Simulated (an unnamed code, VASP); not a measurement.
# Cross-check of Tc between VASP and the unnamed code

Aim: how closely do two programs agree when they are given the same cell, functional and k mesh?

Method: plane waves, with VASP 6.6.1 beside it; single point at PBE, in the unnamed code.

## (1) The structure

The structure is hexagonal, space group P6_3/mmc (No. 194). The conventional cell has a = 2.739 Å, b = 2.739 Å, c = 8.770 Å, α = 90.00°, β = 90.00°, γ = 120.00°. Tc has 12 Tc at 2.70 to 2.74 Å nearest. Tc has 12 Tc at 2.70 to 2.74 Å nearest.

As a file:

```
Tc
1.0
     2.73936    0.00000    0.00000
    -1.36968    2.37235    0.00000
     0.00000    0.00000    8.76968
Tc
4
Direct
  0.66667 0.33333 0.75000
  0.00000 0.00000 0.50000
  0.33333 0.66667 0.25000
  0.00000 0.00000 0.00000
```

## (2) VASP: single point, PBE

A single point gives forces, pressure and levels at one fixed geometry, so differences don't come from the geometry; what else differs is listed under the comparison.

Lines of VASP's logs that name or quote its potential files are left out.

Contents of INCAR:

```
SYSTEM = Tc
PREC = Accurate
ENCUT = 400
EDIFF = 1E-06
NELM = 100
ISMEAR = -1
SIGMA = 0.05
LREAL = .FALSE.
ALGO = Normal
GGA = PE
NBANDS = 32
LASPH = .TRUE.
LORBIT = 11
LWAVE = .FALSE.
LCHARG = .FALSE.
KPAR = 2
ISIF = 2
```

Contents of POSCAR:

```
Tc
1.0
    2.7393552909      0.0000000000      0.0000000000
   -1.3696776454      2.3723512719      0.0000000000
    0.0000000000      0.0000000000      8.7696844400
Tc
4
Direct
    0.6666666667      0.3333333333      0.7500000000
    0.0000000000      0.0000000000      0.5000000000
    0.3333333333      0.6666666667      0.2500000000
    0.0000000000      0.0000000000      0.0000000000
```

Contents of KPOINTS:

```
Automatic mesh
0
Gamma
11 11 3
0 0 0
```

PAW data sets: Tc_pv (PBE family, release 64).

Run with:

```sh
mpirun -np 2 vasp_std
```

Numbers of over 12 decimals in the logs are rounded to 6 here.

The program printed:

```text
[banner, memory and clock lines left out]
running    2 mpi-ranks, on    1 nodes
 distrk:  each k-point on    1 cores,    2 groups
 distr:  one band on    1 cores,    1 groups

 POSCAR found type information on POSCAR Tc
 POSCAR found :  1 types and       4 ions
 LDA part: xc-table for (Slater+PW92), standard interpolation
 POSCAR, INCAR and KPOINTS ok, starting setup
 FFT: planning ... GRIDC
 FFT: planning ... GRID_SOFT
 FFT: planning ... GRID
 WAVECAR not read
 entering main loop
       N       E                     dE             d eps       ncg     rms          rms(c)
DAV:   1     0.626038463243E+03    0.62604E+03   -0.27647E+04  2272   0.138E+03
DAV:   2    -0.219249606331E+02   -0.64796E+03   -0.63337E+03  2304   0.460E+02
DAV:   3    -0.439549368458E+02   -0.22030E+02   -0.21541E+02  2760   0.941E+01
DAV:   4    -0.443082292487E+02   -0.35329E+00   -0.35285E+00  2136   0.114E+01
DAV:   5    -0.443156897098E+02   -0.74605E-02   -0.74598E-02  2568   0.141E+00    0.337E+01
DAV:   6    -0.417402854077E+02    0.25754E+01   -0.62964E+00  2216   0.185E+01    0.106E+01
DAV:   7    -0.414235353711E+02    0.31675E+00   -0.13697E+00  2472   0.768E+00    0.130E+00
DAV:   8    -0.414229705784E+02    0.56479E-03   -0.14752E-01  2656   0.357E+00    0.128E+00
DAV:   9    -0.414013562523E+02    0.21614E-01   -0.91878E-02  2712   0.262E+00    0.176E-01
DAV:  10    -0.414015640426E+02   -0.20779E-03   -0.27910E-03  2416   0.436E-01    0.342E-02
DAV:  11    -0.414015653302E+02   -0.12875E-05   -0.10942E-04  2464   0.851E-02    0.139E-02
DAV:  12    -0.414015615563E+02    0.37739E-05   -0.64095E-06  2208   0.224E-02    0.545E-03
DAV:  13    -0.414015583786E+02    0.31777E-05   -0.10138E-06  1128   0.110E-02    0.107E-03
DAV:  14    -0.414015577446E+02    0.63397E-06   -0.26272E-07  1064   0.423E-03
   1 F= -.41401558E+02 E0= -.41388674E+02  d E =-.257680E-01
```

Hardware: 2 MPI ranks of Intel Xeon 6975P-C (Granite Rapids), shared host.

From OUTCAR (step 2):

```text
ion  position               nearest neighbor table
   1  0.667  0.333  0.750-   2 2.70   4 2.70   2 2.70   4 2.70   2 2.70   4 2.70
   2  0.000  0.000  0.500-   1 2.70   3 2.70   3 2.70   1 2.70   1 2.70   3 2.70
   3  0.333  0.667  0.250-   2 2.70   4 2.70   2 2.70   4 2.70   2 2.70   4 2.70
   4  0.000  0.000  0.000-   1 2.70   3 2.70   3 2.70   1 2.70   1 2.70   3 2.70

  LATTYP: Found a hexagonal cell.
 ALAT       =     2.7393552909
 C/A-ratio  =     3.2013680259

 Subroutine GETGRP returns: Found 24 space group operations
 (whereof 12 operations were pure point group operations)

The static configuration has the point symmetry D_3d.
 The point group associated with its full space group is D_6h.

 Found     32 irreducible k-points:

   k-points           NKPTS =     32   k-points in BZ     NKDIM =     32   number of bands    NBANDS=     32

   dimension x,y,z NGX =    18 NGY =   18 NGZ =   60
   dimension x,y,z NGXF=    36 NGYF=   36 NGZF=  120

   ENCUT  =  400.0 eV  29.40 Ry    5.42 a.u.   4.47  4.47 14.30*2*pi/ulx,y,z

   NELECT =      52.0000    total number of electrons

 k-points in reciprocal lattice and weights: Automatic mesh
   0.00000000  0.00000000  0.00000000       0.003
   0.09090909  0.00000000  0.00000000       0.017
   0.18181818  0.00000000  0.00000000       0.017
   0.27272727  0.00000000  0.00000000       0.017
   0.36363636 -0.00000000  0.00000000       0.017
   0.45454545  0.00000000  0.00000000       0.017
   0.09090909  0.09090909  0.00000000       0.017
   0.18181818  0.09090909  0.00000000       0.033
   0.27272727  0.09090909  0.00000000       0.033
[...]
0.27272727  0.27272727  0.33333333       0.033
   0.36363636  0.27272727  0.33333333       0.033

 average (electrostatic) potential at core
       1 -66.9998       2 -66.9425       3 -66.9998       4 -66.9425

 E-fermi :  12.7838

 k-point     1 :       0.0000    0.0000    0.0000
  band No.  band energies     occupation
    ...
     23      11.2742      2.00000
     24      11.5234      2.00000
     25      11.5234      2.00000
     26      11.6353      2.00000
     27      11.6353      2.00000
     28      13.0587      0.00816
     29      13.0587      0.00816
     30      13.7746      0.00000
     31      13.7746      0.00000
     32      14.4260      0.00000

 k-point     2 :       0.0909    0.0000    0.0000
  band No.  band energies     occupation
    ...
     25      11.7798      2.00000
     26      11.8298      2.00000
     27      11.8695      2.00000
     28      12.5350      1.98629
     29      12.7632      1.20359
     30      13.3614      0.00002
     31      13.9264      0.00000
     32      14.2658      0.00000

 k-point     3 :       0.1818    0.0000    0.0000
  band No.  band energies     occupation
    ...
     26      12.3669      1.99952
     27      12.3967      1.99913
     28      12.4968      1.99359
     29      12.5539      1.98006
     30      12.5570      1.97882
     31      14.0912      0.00000
     32      14.5382      0.00000

  Total        0.6625460      0.6625460      1.3284583      0.0000000      0.0000000      0.0000000
  in kB       18.6258150     18.6258150     37.3462648      0.0000000      0.0000000      0.0000000
  external PRESSURE =      24.8659650 kB  Pullay stress =       0.0000000 kB

  energy-cutoff  :      400.00
  volume of cell :       56.99
      direct lattice vectors                 reciprocal lattice vectors
     2.739355291  0.000000000  0.000000000     0.365049398  0.210761368  0.000000000
    -1.369677645  2.372351272  0.000000000     0.000000000  0.421522736  0.000000000
     0.000000000  0.000000000  8.769684440     0.000000000  0.000000000  0.114029188

 POSITION                                       TOTAL-FORCE (eV/Angst)
 -----------------------------------------------------------------------------------
      1.36968      0.79078      6.57726         0.000000     -0.000000      0.000000
      0.00000      0.00000      4.38484        -0.000000      0.000000      0.000000
     -0.00000      1.58157      2.19242        -0.000000      0.000000     -0.000000
      0.00000      0.00000      0.00000        -0.000000      0.000000      0.000000
 -----------------------------------------------------------------------------------
    total drift:                                0.000000     -0.000000      0.000000

  FREE ENERGIE OF THE ION-ELECTRON SYSTEM (eV)
  ---------------------------------------------------
  free  energy   TOTEN  =       -41.4015577446 eV

  energy  without entropy=      -41.3757897628  energy(sigma->0) =      -41.38867375

 total charge
# of ion       s       p       d       tot
------------------------------------------
    1        0.483   6.500   5.107  12.089
    2        0.480   6.499   5.136  12.115
    3        0.483   6.500   5.107  12.089
    4        0.480   6.499   5.136  12.115
--------------------------------------------------
tot          1.926  25.997  20.485  48.408

[... 3 further parts left out ...]
```

At this level the cell is under a pressure of 2.5 GPa, so at these settings it is away from equilibrium.

## (3) the unnamed code: single point, PBE

The unnamed code runs on its default PAW (the set named soft_2) files.

The same cell, functional, mesh and smearing now go to the unnamed code, which takes its cutoff from its data sets.

Contents of input.yaml:

```yaml
crystal:
  lattice:
    - [2.7393552909, 0.0, 0.0]
    - [-1.3696776454, 2.3723512719, 0.0]
    - [0.0, 0.0, 8.76968444]
  atoms:
    - { symbol: Tc, position: [0.6666666667, 0.3333333333, 0.75] }
    - { symbol: Tc, position: [0.0, 0.0, 0.5] }
    - { symbol: Tc, position: [0.3333333333, 0.6666666667, 0.25] }
    - { symbol: Tc, position: [0.0, 0.0, 0.0] }
hamiltonian:
  xc: pbe
  pseudopotentials: { kind: paw }
kpoints:
  mp_grid: { grid: [11, 11, 3] }
scf:
  occupations: { method: fermi_dirac, width: 0.05 }
  n_extra_bands: 5
output:
  forces: true
  stress: true
  eigenvalues: true
```

Run with:

```sh
dft run input.yaml --threads 2 --pin off --max-ram 4608MiB --backend cpu --events-out ev --progress --plain --runs-dir out
```

The program printed:

```text
scf.n_extra_bands = 5 over 30 filled bands (N_el = 60.0): the run solves 35 bands
Engine: dft, aarch64-unknown-linux-gnu
Pseudopotentials: kind: paw
Pseudopotential: Tc, paw, valence charge 15, recommended cutoff 500 eV (normal), Tc.paw
Functional definition: PBE
  parameter kappa = 0.804
  parameter beta = 0.066725
  exchange = pbe_x(kappa = kappa, mu = beta*pi^2/3)
  correlation = pbe_c(beta = beta)
Crystal: 4 atoms, lattice volume = 56.992 Å³
Basis set: ecut = 500 eV, 1399 PW (Γ), exchange–correlation on 40×40×128 points (8 copies of the dense FFT grid, shifted against one another)
Bands: 35, of which v1, the nominal top of the filled ones, is band 30 counted from 1 (29 counted from 0)
Symmetry: 24 space group operations
Space group: P63/mmc (ITA 194), of the structure as read, at distance tolerance 3.8e-5 Å
k-points: 32 of 363
Non-local potential: Tc, projectors of the file, l = 0: 3, l = 1: 3, l = 2: 2, l = 3: 2
PAW form: soft (Blöchl's): semilocal exchange-correlation on the pseudo side does not see the compensation charge
PAW one-centre angular grid: Tc, 590 points (default); XC on 64 Gauss nodes
Initial density: superposition of atomic densities (chi_scale 0.1, normalization cell)
Initial wavefunctions: pseudopotential atomic-orbital guess
Functional: x = pbe(κ = 0.804, μ = 0.219515), c = pbe(β = 0.066725)
SCF iter   1: F=—  HF=-21592.790035 eV  |F-HF|=—  |Δ(HF+E_count)|=         —  Δρ=5.70e-2  dr2=1.74e0  ethr=3.10e-3  ⟨swp⟩=4.8  Hψ=3681  notcnv=0
preconditioner: auto → Kerker (q_TF=auto, 2.752 Å⁻¹)  [metal: Δε(μ)=0.100 eV  Ē_g=4.504 eV  σ=0.050 eV  W_gap=0.44  n_scr=24 (ndim 8)  ℏωp=26.0 eV  f_vac=0.000  D(μ)=2.16/eV (n_scr^D=6)]
SCF iter   2: F=—  HF=-21592.297174 eV  |F-HF|=—  |Δ(HF+E_count)|=   4.93e-1  Δρ=2.75e-2  dr2=3.86e-1  ethr=2.90e-3  ⟨swp⟩=2.9  Hψ=2128  notcnv=0  defer=3
SCF iter   3: F=—  HF=-21592.175831 eV  |F-HF|=—  |Δ(HF+E_count)|=   1.21e-1  Δρ=4.57e-3  dr2=5.42e-3  ethr=6.44e-4  ⟨swp⟩=3.0  Hψ=2230  notcnv=0  defer=3
SCF iter   4: F=—  HF=-21592.175740 eV  |F-HF|=—  |Δ(HF+E_count)|=   9.08e-5  Δρ=5.45e-4  dr2=1.29e-4  ethr=9.04e-6  ⟨swp⟩=1.0  Hψ=1181  notcnv=0  defer=3
SCF iter   5: F=—  HF=-21592.175728 eV  |F-HF|=—  |Δ(HF+E_count)|=   1.21e-5  Δρ=1.15e-4  dr2=6.91e-6  ethr=2.16e-7  ⟨swp⟩=2.2  Hψ=1696  notcnv=0  defer=3
SCF iter   6: F=—  HF=-21592.175732 eV  |F-HF|=—  |Δ(HF+E_count)|=   3.34e-6  Δρ=2.29e-5  dr2=3.19e-7  ethr=1.15e-8  ⟨swp⟩=2.0  Hψ=1567  notcnv=0  defer=3
SCF iter   7: F=-21592.175732 eV  HF=-21592.175732 eV  |F-HF|=1.97e-8  |Δ(HF+E_count)|=   4.51e-8  Δρ=6.33e-6  dr2=2.92e-8  ethr=1.67e-10  ⟨swp⟩=4.6  Hψ=3728  notcnv=0
SCF 1 converged in 7 iterations: F = -21592.175732 eV  dr2 = 2.92e-8
  greatest PAW one-centre occupation: 0.990 electrons in one spin orbital (limit 2), on the Tc atom at site 2 (counted from 0), in its partial waves of l = 0
SCF converged after 7 iterations
Free energy (F): -21592.175732 eV
Harris-Foulkes:  -21592.175732 eV  (|F-HF|=1.97e-8)
Internal energy: -21592.149945 eV  (E = F + TS)
E sigma→0 (E₀):  -21592.162838 eV
Entropy (-TS):   -0.025787 eV (-6.447 meV/atom)
Fermi energy:    22.536347 eV
--- Per-component energies (eV) ---
  E_band       = -187.813304
  E_kinetic    = 2495.839826
  E_local      = -4716.337604  (includes V_loc(G=0)·N_el)
  E_nonlocal   = 1144.434537
  E_hartree    = 1275.363903
  E_xc         = -958.882246
  E_vxc        = -1181.067249  (∫ρ·V_xc dr)
  E_paw        = -13113.123432  (= ΣΔE_a)
  E_vpaw       = -481.406728  (= ΣTr[D̂ρ^β])
  E_aug_tail   = -0.000118  (compensation charges beyond the density's cutoff)
  E_ewald      = -7719.444811
  E_smearing   = -0.025787  (= −TS)
  E_closure    = 0.000000  (closes the sum)
  Σ components = -21592.175732   (vs F -21592.175732, Δ=0.00e0)
--- Forces (eV/Å), atoms counted from 1 ---
  atom   1  Tc    -0.00000000    -0.00000000     0.00000000
  atom   2  Tc    -0.00000000    -0.00000000     0.00000000
  atom   3  Tc     0.00000000     0.00000000    -0.00000000
  atom   4  Tc    -0.00000000     0.00000000    -0.00000000
  max |Σ_I F_I| component: 2.31e-18 eV/Å
--- Stress (GPa, compression-positive) ---
        3.662551       0.000000       0.000000
        0.000000       3.662551      -0.000000
        0.000000      -0.000000       5.589418
  P = ⅓ Tr σ = 4.3048 GPa (43.048 kbar)
--- Band table (eV; the first three rows and the last of 32) ---
  k-point 0: bands = [... 26 lower, 21.0240, 21.2721, 21.2721, 21.3863, 21.3863, 22.8113, 22.8113, 23.5285, ... 1 higher]
  k-point 1: bands = [... 26 lower, 21.1029, 21.1029, 21.1896, 21.1896, 21.7021, 23.0625, 23.0625, 23.3354, ... 1 higher]
  k-point 2: bands = [... 26 lower, 20.8790, 21.4477, 21.5288, 21.5810, 21.6209, 22.2873, 22.5155, 23.1156, ... 1 higher]
  k-point 31: bands = [... 26 lower, 20.7297, 21.0713, 22.2886, 22.4521, 23.3943, 23.6463, 24.8456, 25.0737, ... 1 higher]
```

Elapsed: 2.1 s, on 2 threads of Arm Neoverse V1, shared host; peak memory 0.35 GiB; 4 s of CPU time.

In the SCF lines HF is the Harris–Foulkes energy and dr2 the Hartree energy of the density residual, in eV; the loop may stop once dr2 is under the threshold and the program's other checks hold. Hψ counts applications of the Hamiltonian.

The run ends at a pressure of 4.30 GPa.

## (4) Differences

Known differences besides the potentials themselves: the data sets hold 60 valence electrons in the unnamed code (default PAW (the set named soft_2) files) and 52 in VASP; the cutoff is 500 eV in the unnamed code and 400 eV in VASP. Total energies have different zeros and are not compared.

The two programs side by side:

```
      quantity  unnamed  VASP  difference
pressure (GPa)    4.30  2.49       +1.82
```

## (5) Further runs

Further runs change the set-up of one program: the unnamed code's method, potentials or start, or VASP's data sets, cutoff or form of LDA. The table gives the unnamed code less VASP for each quantity, since a change that brings one quantity closer may part another.

```
                                        run  pressure (GPa)
                                   as above             1.8
         unnamed's all-electron LAPW method             1.8
   unnamed's larger PAW set (cutoff 600 eV)             1.8
norm-conserving potentials (cutoff 1143 eV)             1.8
```

Wall times of the further runs, in the table's order: the unnamed code 28 s, the unnamed code 2.6 s and the unnamed code 7 s, on 2 threads of Arm Neoverse V1, shared host.

## (6) Results

```json
{
 "difference in pressure (single point, PBE)": "1.8 GPa"
}
```

In words: The difference in pressure is 1.8 GPa (single point, PBE), beyond the 1 GPa picked in this series as the mark of a large difference. For single point, PBE, no further run moves any of the tabulated differences by more than a quarter of its size. How closely two codes agree says nothing of how well the functional describes the real material.

[Lines on the potential files, build, host, timing and source positions are cut from VASP's logs without a mark.]

[Logs are printed without paths, hosts, clocks, repeated set-up lines and the standing remarks that a program may print on its own settings, such as how far it seeks lower states.]

[Hosts, paths, dates, database ids (printed as entryN), source tags and the programs' standing remarks are cut or masked in the printed files.]
